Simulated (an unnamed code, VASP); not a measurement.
# Te2W in two plane-wave programs

Aim: how closely do two programs agree when they are given the same cell, functional and k mesh? Of the first pair: The structure shown is the start of the unnamed-code relaxation below; VASP solves that cell, so the two are compared at the walk's first step.

Program: the unnamed code. Level of theory: plane waves, with VASP 6.6.1 beside it; revPBE. Results are calculated unless marked as measured.

## (1) Set-up

The cell holds 3 atoms: 1 W and 2 Te. Its edges and angles: a = 3.577 Å, b = 6.196 Å, c = 31.131 Å, α = 90.0°, β = 90.0°, γ = 30.0°. Vacuum lies along c. The height across the vacuum is the one that the program set for its solve, not the one typed.

## (2) the unnamed code: relaxation, revPBE

The unnamed code runs on its default PAW (the set named soft_2) files.

The two programs are compared at the cell with which this relaxation starts, whose forces are those of its first step.

Contents of input.yaml:

```yaml
crystal:
  lattice:
    - [3.5771094, 0.0, 0.0]
    - [5.36566409, 3.09786761, 0.0]
    - [0.0, 0.0, 19.6051888]
  atoms:
    - { symbol: W, position: [0.0, 0.66666667, 0.5] }
    - { symbol: Te, position: [0.0, 0.0, 0.5934843] }
    - { symbol: Te, position: [0.0, 0.0, 0.4065157] }
  periodic: [true, true, false]
kpoints:
  mp_grid: { grid: [12, 12, 1] }
scf:
  occupations: { method: fermi_dirac, width: 0.05 }
hamiltonian:
  xc: revpbe
output:
  forces: true
  stress: true
relax:
  f_tol: 0.02
  max_steps: 50
  cell: {}
```

Started as:

```sh
$ dft run input.yaml --threads 1 --pin off --max-ram 4096MiB --backend cpu --events-out ev --progress --plain --runs-dir out
```

Numbers of over 12 decimals in the logs are rounded to 6 here.

Log:

```text
Warning: crystal.periodic: the lattice vector that does not repeat stood 0.000° off the slab's normal, 19.605 Å along it as the deck builds it. The run solves the slab on a vector along the normal, 31.131 Å long, with every atom where it was (on the deck's vector they left 15.94 Å outside them, and the widest stretch free of ions among them is 1.83 Å). A fractional position that the run reports is one of the run's ce [...]
crystal.periodic: the lattice vector that does not repeat stood 0.000° off the slab's normal, 19.605 Å along it as the deck builds it. The run solves the slab on a vector along the normal, 31.131 Å long, with every atom where it was (on the deck's vector they left 15.94 Å outside them, and the widest stretch free of ions among them is 1.83 Å). A fractional position that the run reports is one of the run's cell, which [...]
Engine: dft, x86_64-unknown-linux-gnu
Pseudopotentials: kind: paw
Pseudopotential: W, paw, valence charge 14, recommended cutoff 420 eV (normal), W.paw
Pseudopotential: Te, paw, valence charge 16, recommended cutoff 420 eV (normal), Te.paw
Functional definition: revPBE
  parameter kappa = 1.245
  parameter beta = 0.066725
  exchange = pbe_x(kappa = kappa, mu = beta*pi^2/3)
  correlation = pbe_c(beta = beta)
Crystal: 3 atoms, lattice volume = 344.977 Å³
Basis set: ecut = 420 eV, 6663 PW (Γ), exchange–correlation on 48×90×432 points (8 copies of the dense FFT grid, shifted against one another)
Bands: 28, of which v1, the nominal top of the filled ones, is band 23 counted from 1 (22 counted from 0)
Symmetry: 12 space group operations
Space group: P-6m2 (ITA 187), of the structure as read, at distance tolerance 7.0e-5 Å
k-points: 19 of 144 (time reversal used)
Non-local potential: W, projectors of the file, l = 0: 3, l = 1: 2, l = 2: 2, l = 3: 1
Non-local potential: Te, projectors of the file, l = 0: 2, l = 1: 2, l = 2: 2, l = 3: 2
PAW form: soft (Blöchl's): semilocal exchange-correlation on the pseudo side does not see the compensation charge
PAW frozen core: W, regenerated for the run's functional, and the local potential with it (the file was generated under x = pbe(κ = 0.804, μ = 0.219515), c = pbe(β = 0.066725))
PAW frozen core: Te, regenerated for the run's functional, and the local potential with it (the file was generated under x = pbe(κ = 0.804, μ = 0.219515), c = pbe(β = 0.066725))
PAW one-centre angular grid: W, 590 points (default); XC on 64 Gauss nodes
PAW one-centre angular grid: Te, 590 points (default); XC on 64 Gauss nodes
Initial density: superposition of atomic densities (neutral atoms: chi_scale 0, normalization atom), corrected by the library's trained network
Initial wavefunctions: pseudopotential atomic-orbital guess
Functional: x = revpbe(κ = 1.245, μ = 0.219515), c = pbe(β = 0.066725)
[...]
SCF iter   7: F=-24366.662120 eV  HF=-24366.662119 eV  |F-HF|=3.68e-8  |Δ(HF+E_count)|=   7.64e-7  Δρ=2.41e-6  dr2=2.50e-8  ethr=2.17e-10  ⟨swp⟩=5.9  Hψ=2987  notcnv=0
SCF 1 converged in 7 iterations: F = -24366.662120 eV  dr2 = 2.50e-8
  greatest PAW one-centre occupation: 0.999 electrons in one spin orbital (limit 2), on the W atom at site 0 (counted from 0), in its partial waves of l = 0
relax step   1: F+E_penalty+E_count = -24366.66211952 eV  Δ(F+E_penalty+E_count) = +0.000e0 eV  max|allowed force component| = 2.350e-1 eV/Å  Δτ_max = 0.0000 Å  P = -0.302 N/m  Ω = 344.977 Å³  fix = [c, alpha, beta]  reactions: c -0.000 N/m  (7 SCF iters, dr2 threshold 1.00e-7 eV, accepted)
[...]
relax step   2: F+E_penalty+E_count = -24366.63155691 eV  Δ(F+E_penalty+E_count) = +3.056e-2 eV  max|allowed force component| = 7.231e-1 eV/Å  Δτ_max = 0.0712 Å  P = +1.224 N/m  Ω = 347.656 Å³  energy of the carried Pulay correction = -1.204e-4 eV  fix = [c, alpha, beta]  (7 SCF iters, dr2 threshold 3.00e-7 eV, rejected (line search))
[...]
relax step   3: F+E_penalty+E_count = -24366.66633742 eV  Δ(F+E_penalty+E_count) = -4.218e-3 eV  max|allowed force component| = 1.470e-2 eV/Å  Δτ_max = 0.0183 Å  P = -0.014 N/m  Ω = 346.040 Å³  energy of the carried Pulay correction = -4.790e-5 eV  fix = [c, alpha, beta]  reactions: c -0.000 N/m  (11 SCF iters, accepted)
[...]
relax step   4: F+E_penalty+E_count = -24366.66638364 eV  Δ(F+E_penalty+E_count) = -4.623e-5 eV  max|allowed force component| = 1.471e-2 eV/Å  Δτ_max = 0.0000 Å  P = -0.014 N/m  Ω = 346.040 Å³  fix = [c, alpha, beta]  reactions: c -0.000 N/m  stress off target by 1.37e-2 N/m on what of the cell is left free  SCF on the basis re-selected at this cell (its energy is not comparable with the rows above)  (6 SCF iters)
basis re-selected at this cell: Δ(F+E_penalty+E_count) = -4.623e-5 eV, ΔP = +0.000 N/m vs the last step (what re-selecting the basis moved, of the pressure what is left beyond the Pulay correction that the steps carried, after the strain that the cell walked since its last selection, with what the two solves' SCF thresholds leave and, on support functions, any second-order correction that the steps lacked; it is no m [...]
SCF converged after 6 iterations
Free energy (F): -24366.666384 eV
Harris-Foulkes:  -24366.666384 eV  (|F-HF|=1.95e-8)
Internal energy: -24366.666382 eV  (E = F + TS)
E sigma→0 (E₀):  -24366.666383 eV
Entropy (-TS):   -0.000001 eV (-0.000 meV/atom)
Fermi energy:    -4.072926 eV
--- Per-component energies (eV) ---
  E_band       = -1401.667921
  E_kinetic    = 810.358191
  E_local      = -105452.891479  (includes V_loc(G=0)·N_el)
  E_nonlocal   = -620.385793
  E_hartree    = 52596.100441
  E_xc         = -515.172163
  E_vxc        = -445.743615  (∫ρ·V_xc dr)
  E_paw        = -17909.728155  (= ΣΔE_a)
  E_vpaw       = -885.205692  (= ΣTr[D̂ρ^β])
  E_aug_tail   = -0.000454  (compensation charges beyond the density's cutoff)
  E_ewald      = 46725.121177
  E_core_change = -0.068145  (= ΣΔE_core)
  E_smearing   = -0.000001  (= −TS)
  E_closure    = 0.000000  (closes the sum)
  Σ components = -24366.666384   (vs F -24366.666384, Δ=0.00e0)
--- Forces (eV/Å), atoms counted from 1 ---
  atom   1  W      0.00000000     0.00000000     0.00000000
  atom   2  Te     0.00000000     0.00000000    -0.01470809
  atom   3  Te     0.00000000     0.00000000     0.01470809
  max |Σ_I F_I| component: 2.31e-17 eV/Å
--- 2D stress c σ (N/m, compression-positive) ---
       -0.013729       0.000000       0.000000
        0.000000      -0.013729       0.000000
        0.000000       0.000000       0.000000
  P = ½ c Tr σ = -0.0137 N/m
--- Relaxed structure (3 steps of the walk, 2 accepted, 1 SCFs on fresh bases) ---
  F+E_penalty+E_count = -24366.66638364 eV   max|allowed force component| = 1.471e-2 eV/Å   (the final SCF, on the basis selected at the relaxed cell)
  cell:  # Å, volume = 346.0405 Å³
    - [3.582621, 5.782397948496913e-9, 0.0]
    - [5.373931, 3.102641, 0.0]
    - [0.0, 0.0, 31.131109]
  atoms:
    - { symbol: W, position: [4.440892098500626e-16, 0.666667, 0.314881] }
    - { symbol: Te, position: [0, -1.8503717214949378e-17, 0.373165] }
    - { symbol: Te, position: [0, -1.8503717214949378e-17, 0.256597] }
```

Elapsed: 40 s, on 1 thread of Intel Xeon Platinum 8488C (Sapphire Rapids), shared host; peak memory 0.66 GiB.

## (3) VASP: single point, revPBE, start cell, pair 1

The same cell, functional, mesh and smearing now go to VASP, with its own data sets.

Lines of VASP's logs that name or quote its potential files are left out.

Contents of INCAR:

```
SYSTEM = Te2W
PREC = Accurate
ENCUT = 520
EDIFF = 1E-06
NELM = 120
ISMEAR = -1
SIGMA = 0.05
LREAL = .FALSE.
ALGO = Normal
GGA = RE
NBANDS = 15
LASPH = .TRUE.
LORBIT = 11
LWAVE = .FALSE.
LCHARG = .FALSE.
ISIF = 2
LDIPOL = .TRUE.
IDIPOL = 3
DIPOL = 0.5 0.5 0.315
LVHAR = .TRUE.
GGA_COMPAT = .FALSE.
EFERMI = MIDGAP
NELMDL = -8
```

Contents of POSCAR:

```
Te2W
1.0
    3.5771090000      0.0000000000      0.0000000000
    5.3656640000      3.0978680000      0.0000000000
    0.0000000000      0.0000000000     31.1311090000
W Te
1 2
Direct
    0.0000000682      0.6666665591      0.3148809765
    0.0000000000      0.0000000000      0.3737538550
    0.0000000000      0.0000000000      0.2560081300
```

Contents of KPOINTS:

```
Automatic mesh
0
Gamma
12 12 1
0 0 0
```

PAW data sets: W and Te (PBE family, release 64).

Started as:

```sh
$ mpirun -np 1 vasp_std
```

Log:

```text
[banner, memory and clock lines left out]
running    1 mpi-ranks, on    1 nodes
 distrk:  each k-point on    1 cores,    1 groups
 distr:  one band on    1 cores,    1 groups

 POSCAR found type information on POSCAR W Te
 POSCAR found :  2 types and       3 ions
|                                                                             |
|               ----> ADVICE to this user running VASP <----                  |
|                                                                             |
|     You enforced a specific xc type in the INCAR file but a different       |
|     [... a line on the potential file left out ...]
|     I HOPE YOU KNOW WHAT YOU ARE DOING!                                     |
|                                                                             |

 LDA part: xc-table for (Slater+PW92), standard interpolation
 POSCAR, INCAR and KPOINTS ok, starting setup
 FFT: planning ... GRIDC
 FFT: planning ... GRID_SOFT
 FFT: planning ... GRID
 WAVECAR not read
 entering main loop
       N       E                     dE             d eps       ncg     rms          rms(c)
DAV:   1     0.115197850378E+03    0.11520E+03   -0.50592E+03   570   0.806E+02
DAV:   2    -0.533010002599E+01   -0.12053E+03   -0.11256E+03   954   0.134E+02
DAV:   3    -0.188099833566E+02   -0.13480E+02   -0.13328E+02   787   0.549E+01
DAV:   4    -0.192192764513E+02   -0.40929E+00   -0.40584E+00   800   0.124E+01
DAV:   5    -0.192316541021E+02   -0.12378E-01   -0.12375E-01   852   0.209E+00
DAV:   6    -0.192317818142E+02   -0.12771E-03   -0.12771E-03   810   0.197E-01
DAV:   7    -0.192317855918E+02   -0.37776E-05   -0.37775E-05   879   0.301E-02
DAV:   8    -0.192317856470E+02   -0.55283E-07   -0.55271E-07   679   0.305E-03    0.174E+01
DAV:   9    -0.186967105307E+02    0.53508E+00   -0.20798E+00   824   0.878E+00    0.813E+00
DAV:  10    -0.186267459370E+02    0.69965E-01   -0.15605E+00   717   0.832E+00    0.442E+00
DAV:  11    -0.184671601537E+02    0.15959E+00   -0.27393E-01   717   0.390E+00    0.903E-01
DAV:  12    -0.184656703217E+02    0.14898E-02   -0.71782E-02   773   0.157E+00    0.382E-01
DAV:  13    -0.184635569325E+02    0.21134E-02   -0.43728E-03   801   0.472E-01    0.296E-01
DAV:  14    -0.184626103770E+02    0.94656E-03   -0.96462E-04   773   0.169E-01    0.188E-01
[...]
DAV:  20    -0.184619823715E+02   -0.99347E-05   -0.17419E-06   646   0.604E-03    0.637E-03
DAV:  21    -0.184619976218E+02   -0.15250E-04   -0.19981E-06   566   0.897E-03    0.269E-03
DAV:  22    -0.184620024997E+02   -0.48779E-05   -0.23329E-07   537   0.383E-03    0.221E-03
DAV:  23    -0.184620046009E+02   -0.21012E-05   -0.66245E-08   551   0.142E-03    0.206E-03
DAV:  24    -0.184620101354E+02   -0.55345E-05   -0.17518E-07   488   0.162E-03    0.127E-03
DAV:  25    -0.184620117015E+02   -0.15661E-05   -0.29456E-08   544   0.787E-04    0.888E-04
DAV:  26    -0.184620127661E+02   -0.10646E-05   -0.21338E-08   509   0.518E-04    0.339E-04
DAV:  27    -0.184620134519E+02   -0.68580E-06   -0.12144E-08   523   0.444E-04
   1 F= -.18462013E+02 E0= -.18462013E+02  d E =-.109929E-05
```

(Part 1 of 2 ends here.)

[Lines on the potential files, build, host, timing and source positions are cut from VASP's logs without a mark.]

[Logs are printed without paths, hosts, clocks, repeated set-up lines and the standing remarks that a program may print on its own settings, such as how far it seeks lower states.]

[Hosts, paths, dates, database ids (printed as entryN), source tags and the programs' standing remarks are cut or masked in the printed files.]

[VASP runs that did not converge can be left out without a line of their own.]
